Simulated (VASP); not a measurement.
# YbZnPb (P6_3mc) in VASP: single point with PBEsol

Aim: the single point of YbZnPb with PBEsol.

Program: VASP 6.6.1. These are calculated values, not measurements. Logs are shortened: lines on timing, memory, paths and dates and some standing lists are left out, and cuts for length are marked.

### Step 1. The cell of the first run

The structure is hexagonal, space group P6_3mc (No. 186). Conventional cell: a = 4.756 Å, b = 4.756 Å, c = 7.578 Å, α = 90.00°, β = 90.00°, γ = 120.00°. Yb (site symmetry 3m) has 6 Zn at 3.08 to 3.64 Å and 6 Pb at 3.20 to 3.49 Å and 2 Yb at 3.79 Å within 4.1 Å. Within 3.8 Å of Zn (site symmetry 3m) lie 4 Pb at 2.85 to 3.03 Å and 6 Yb at 3.08 to 3.64 Å. Within 3.8 Å of Pb (site symmetry 3m) lie 4 Zn at 2.85 to 3.03 Å and 6 Yb at 3.20 to 3.49 Å.

### Step 2. Single point, PBEsol

Input file INCAR:

```
  PREC = Accurate
  ENCUT = 690
  EDIFF = 1E-6
  ISMEAR = 1
  SIGMA = 0.05
  LREAL = F
  LASPH = T
  NELM = 300
  ALGO = All
  ISIF = 2
  LWAVE = F
  LCHARG = T
  GGA = PS
  LELF = T
  LVHAR = T
  NBANDS = 59
  GGA_COMPAT = F
  LMAXMIX = 6
  ISEARCH = 1
```

Input file KPOINTS:

```
regular mesh
0
Gamma
  2 2 1
```

Input file POSCAR:

```
YbZnPb
1.0
    4.7557198600      0.0000000000      0.0000000000
   -2.3778599300      4.1185742100      0.0000000000
    0.0000000000      0.0000000000      7.5782400000
Yb Zn Pb
2 2 2
Direct
    0.0000000000      0.0000000000      0.7576620000
    0.0000000000      0.0000000000      0.2576620000
    0.6666666667      0.3333333333      0.9414740000
    0.3333333333      0.6666666667      0.4414740000
    0.6666666667      0.3333333333      0.5418640000
    0.3333333333      0.6666666667      0.0418640000
```

Potentials or basis: VASP PAW PBE potentials, release 64 (Yb, Zn, Pb_d).

Command:

```bash
> cat potpaw_PBE.64/Yb/POTCAR potpaw_PBE.64/Zn/POTCAR potpaw_PBE.64/Pb_d/POTCAR > POTCAR
> mpirun -np 4 vasp_std > vasp.out
```

OUTCAR:

```text
PREC = Accurate
   ENCUT = 690
   EDIFF = 1E-6
   ISMEAR = 1
   LREAL = F
   LASPH = T
   NELM = 300
   ISIF = 2
   GGA = PS

 ion  position               nearest neighbor table
   1  0.000  0.000  0.758-   3 3.08   3 3.08   3 3.08   5 3.20   5 3.20   5 3.20   6 3.49   6 3.49
                             6 3.49   2 3.79   2 3.79
   2  0.000  0.000  0.258-   4 3.08   4 3.08   4 3.08   6 3.20   6 3.20   6 3.20   5 3.49   5 3.49
                             5 3.49   1 3.79   1 3.79
   3  0.667  0.333  0.941-   6 2.85   6 2.85   6 2.85   5 3.03   1 3.08   1 3.08   1 3.08
   4  0.333  0.667  0.441-   5 2.85   5 2.85   5 2.85   6 3.03   2 3.08   2 3.08   2 3.08
   5  0.667  0.333  0.542-   4 2.85   4 2.85   4 2.85   3 3.03   1 3.20   1 3.20   1 3.20   2 3.49
                             2 3.49   2 3.49
   6  0.333  0.667  0.042-   3 2.85   3 2.85   3 2.85   4 3.03   2 3.20   2 3.20   2 3.20   1 3.49
                             1 3.49   1 3.49

  LATTYP: Found a hexagonal cell.
 ALAT       =     4.7557198600
 C/A-ratio  =     1.5935000848

  Lattice vectors:

 A1 = (   4.7557198600,   0.0000000000,   0.0000000000)
 A2 = (  -2.3778599300,   4.1185742100,   0.0000000000)
 A3 = (   0.0000000000,   0.0000000000,   7.5782400000)

Analysis of symmetry for initial positions (statically):
=====================================================================
 Subroutine PRICEL returns:
 Original cell was already a primitive cell.

 Routine SETGRP: Setting up the symmetry group for a
 hexagonal supercell.

 Subroutine GETGRP returns: Found 12 space group operations
 (whereof  6 operations were pure point group operations)
 out of a pool of 24 trial point group operations.

The static configuration has the point symmetry C_3v.
 The point group associated with its full space group is C_6v.

Analysis of symmetry for dynamics (positions and initial velocities):
=====================================================================
 Subroutine PRICEL returns:
 Original cell was already a primitive cell.

 Routine SETGRP: Setting up the symmetry group for a
 hexagonal supercell.

 Subroutine GETGRP returns: Found 12 space group operations
 (whereof  6 operations were pure point group operations)
 out of a pool of 24 trial point group operations.

The dynamic configuration has the point symmetry C_3v.
 The point group associated with its full space group is C_6v.

 Subroutine INISYM returns: Found 12 space group operations
 (whereof  6 operations are pure point group operations),
 and found     1 'primitive' translations

----------------------------------------------------------------------------------------

[... 91 lines left out ...]
   EFERMI =   0.00;   METHOD = LEGACY
   ISMEAR =     1;   SIGMA  =   0.05  broadening in eV -4-tet -1-fermi 0-gaus
   EFERMI_NEDOS =   21; number of points for ismear=-14 and -15
   IALGO  =     58    algorithm
   IMIX   =      4    mixing-type and parameters
     AMIX     =   0.40;   BMIX     =  1.00
     AMIX_MAG =   1.60;   BMIX_MAG =  1.00
  volume/ion in A,a.u.               =      24.74       166.95
  Fermi-wavevector in a.u.,A,eV,Ry     =   1.435151  2.712043 28.023362  2.059659
  Thomas-Fermi vector in A             =   2.554481
   LORBIT       =      0    0 simple, 1 ext, 2 COOP (PROOUT), +10 PAW based schemes
   GGA     = PS    functional components
   LHFCALC =     F    Hartree Fock is set to
   AEXX    =    0.0000 exact exchange contribution
   IVDW    =     0    specifies the selected vdW correction
   LEPSILON=     F    determine dielectric tensor
   LRPA    =     F    only Hartree local field effects (RPA)
 non-spin polarized calculation
 Methfessel and Paxton  Order N= 1 SIGMA  =   0.05
  energy-cutoff  :      690.00
  volume of cell :      148.43
 maximum number of plane-waves:      6100
 NGX is ok and might be reduce to    42
   NGX = 21   NGY = 21   NGZ = 33

 number of electron     100.0000017 magnetization

 Free energy of the ion-electron system (eV)
  ---------------------------------------------------
  ext. energy  EPLUGINS =         0.00000000
  ---------------------------------------------------
  free energy    TOTEN  =       -20.83622393 eV

  energy without entropy =      -20.83909947  energy(sigma->0) =      -20.83718244

 E-fermi :   3.9903     XC(G=0): -10.7014

 val. band max:        3.9480635041   @ k =   0.5000   0.0000   0.0000
 cond. band min:       4.0912737143   @ k =   0.0000   0.0000   0.0000
 fundamental gap:      0.1432102101
 Fermi energy:         3.9903066971

 k-point     1 :       0.0000    0.0000    0.0000
  band No.  band energies     occupation
      1     -47.4605      2.00000
      2     -47.4564      2.00000
      3     -19.8604      2.00000
      4     -19.8078      2.00000
      5     -19.8078      2.00000
      6     -19.7910      2.00000
[... 52 lines left out ...]
     59       7.9247      0.00000
     60       8.3464      0.00000

 k-point     2 :       0.5000    0.0000    0.0000
  band No.  band energies     occupation
      1     -47.4602      2.00000
      2     -47.4562      2.00000
      3     -19.8540      2.00000
      4     -19.8322      2.00000
      5     -19.8118      2.00000
      6     -19.8100      2.00000
[... 52 lines left out ...]
     59       8.9678      0.00000
     60       9.2701      0.00000

------------------------ aborting loop because EDIFF is reached ----------------------------------------

  FORCE on cell =-STRESS in cart. coord.  units (eV):
  Direction    XX          YY          ZZ          XY          YZ          ZX
  --------------------------------------------------------------------------------------
  -------------------------------------------------------------------------------------
  Total        1.8402938      1.8402938    -12.9968029      0.0000000      0.0000000      0.0000000
  in kB       19.8639778     19.8639778   -140.2864096      0.0000000      0.0000000      0.0000000
  external PRESSURE =     -33.5194847 kB  Pullay stress =       0.0000000 kB

 VOLUME and BASIS-vectors are now :
 -----------------------------------------------------------------------------
  energy-cutoff  :      690.00
  volume of cell :      148.43
      direct lattice vectors                 reciprocal lattice vectors
     4.755719860  0.000000000  0.000000000     0.210273109  0.121401236  0.000000000
    -2.377859930  4.118574210  0.000000000     0.000000000  0.242802472  0.000000000
     0.000000000  0.000000000  7.578240000     0.000000000  0.000000000  0.131956760

 POSITION                                       TOTAL-FORCE (eV/Angst)
 -----------------------------------------------------------------------------------
      0.00000      0.00000      5.74174         0.000000      0.000000      0.245980
      0.00000      0.00000      1.95262         0.000000     -0.000000      0.245980
      2.37786      1.37286      7.13472        -0.000000      0.000000      0.612490
     -0.00000      2.74572      3.34560         0.000000     -0.000000      0.612490
      2.37786      1.37286      4.10638        -0.000000      0.000000     -0.858469
     -0.00000      2.74572      0.31726         0.000000     -0.000000     -0.858469
 -----------------------------------------------------------------------------------
    total drift:                                0.000000      0.000000     -0.001137

  FREE ENERGIE OF THE ION-ELECTRON SYSTEM (eV)
  ---------------------------------------------------
  free  energy   TOTEN  =       -20.8362239318 eV

  energy  without entropy=      -20.8390982633  energy(sigma->0) =      -20.83718204
```

OSZICAR:

```text
N       E                     dE             d eps       ncg     rms           ort
DAV:   1     0.112762461436E+04    0.11276E+04   -0.46773E+04   120   0.125E+04
DAV:   2     0.264146583411E+03   -0.86348E+03   -0.82022E+03   120   0.130E+03
[... 13 lines left out ...]
CGA:  64    -0.208362186026E+02   -0.35326E-05   -0.35803E-05   120   0.598E-05  -0.278E-06
CGA:  65    -0.208362193721E+02   -0.76951E-06   -0.84565E-06   120   0.848E-05   0.599E-06
CGA:  66    -0.208362215148E+02   -0.21427E-05   -0.21167E-05   120   0.409E-05  -0.871E-06
CGA:  67    -0.208362222371E+02   -0.72229E-06   -0.75201E-06   120   0.516E-05   0.582E-06
CGA:  68    -0.208362234484E+02   -0.12113E-05   -0.11714E-05   120   0.574E-05  -0.764E-06
CGA:  69    -0.208362239318E+02   -0.48340E-06   -0.55310E-06   120   0.220E-05   0.657E-06
   1 F= -.20836224E+02 E0= -.20837182E+02  d E =0.287433E-02
```

stdout:

```text
POSCAR found type information on POSCAR YbZnPb
 POSCAR found :  3 types and       6 ions
 scaLAPACK will be used
 -----------------------------------------------------------------------------
|                                                                             |
[... 101 lines left out ...]
 gam= 1.101 g(H,U,f)=  0.650E-03 0.270E-03-0.872E-05 ort(H,U,f) = 0.175E-03-0.189E-03 0.432E-05
 gam= 1.101 trial= 0.307  step=  0.2603 mean=  0.3073
 gam= 0.537 g(H,U,f)=  0.362E-03 0.132E-03-0.359E-05 ort(H,U,f) = 0.762E-04-0.604E-04 0.240E-05
 gam= 0.537 trial= 0.303  step=  0.3869 mean=  0.3026
 gam= 1.080 g(H,U,f)=  0.252E-03 0.285E-03-0.809E-05 ort(H,U,f) = 0.124E-03-0.137E-03 0.341E-05
 gam= 1.080 trial= 0.311  step=  0.2
```

Wall time 1.9 min (4 MPI ranks of Intel Xeon Platinum 8259CL at 2.50GHz (Skylake/Cascade Lake), shared host); peak memory 0.2 GiB.

What came out:

- Free energy: -20.8362 eV
- Pressure: -3.4 GPa
- Largest force: 0.858 eV/Å
- Band gap on the k mesh: zero (bands 50 and 51 overlap by 0.57 eV)

Forces in eV/Å, atoms in the order of the input:
```
Yb   0.000  0.000  0.246
Yb   0.000  0.000  0.246
Zn   0.000  0.000  0.612
Zn   0.000  0.000  0.612
Pb   0.000  0.000 -0.858
Pb   0.000  0.000 -0.858
```

Levels at points of the mesh, in eV from the Fermi level:
```tsv
k point	band 45	band 46	band 47	band 48	band 49	band 50	band 51	band 52	band 53	band 54
(0.00, 0.00, 0.00)	-0.22	-0.17	-0.17	0.10	0.36	0.53	1.84	1.47	2.03	2.03
(0.50, 0.00, 0.00)	-0.22	-0.21	-0.20	-0.18	-0.17	-0.13	-0.04	1.51	2.60	2.86
```

Caveat: the k points lie up to 0.83 Å⁻¹ apart, too coarse for converged energies and pressures of a metal; the PAW data sets were made with another functional, which shifts forces and pressure a little; spin-orbit coupling is left out, which moves the levels of the heavy elements. Spin polarisation is off, so any magnetic state and its effect on volume and gap are missing.

The gap in the log of VASP goes by the Fermi energy; the results here count the filled bands.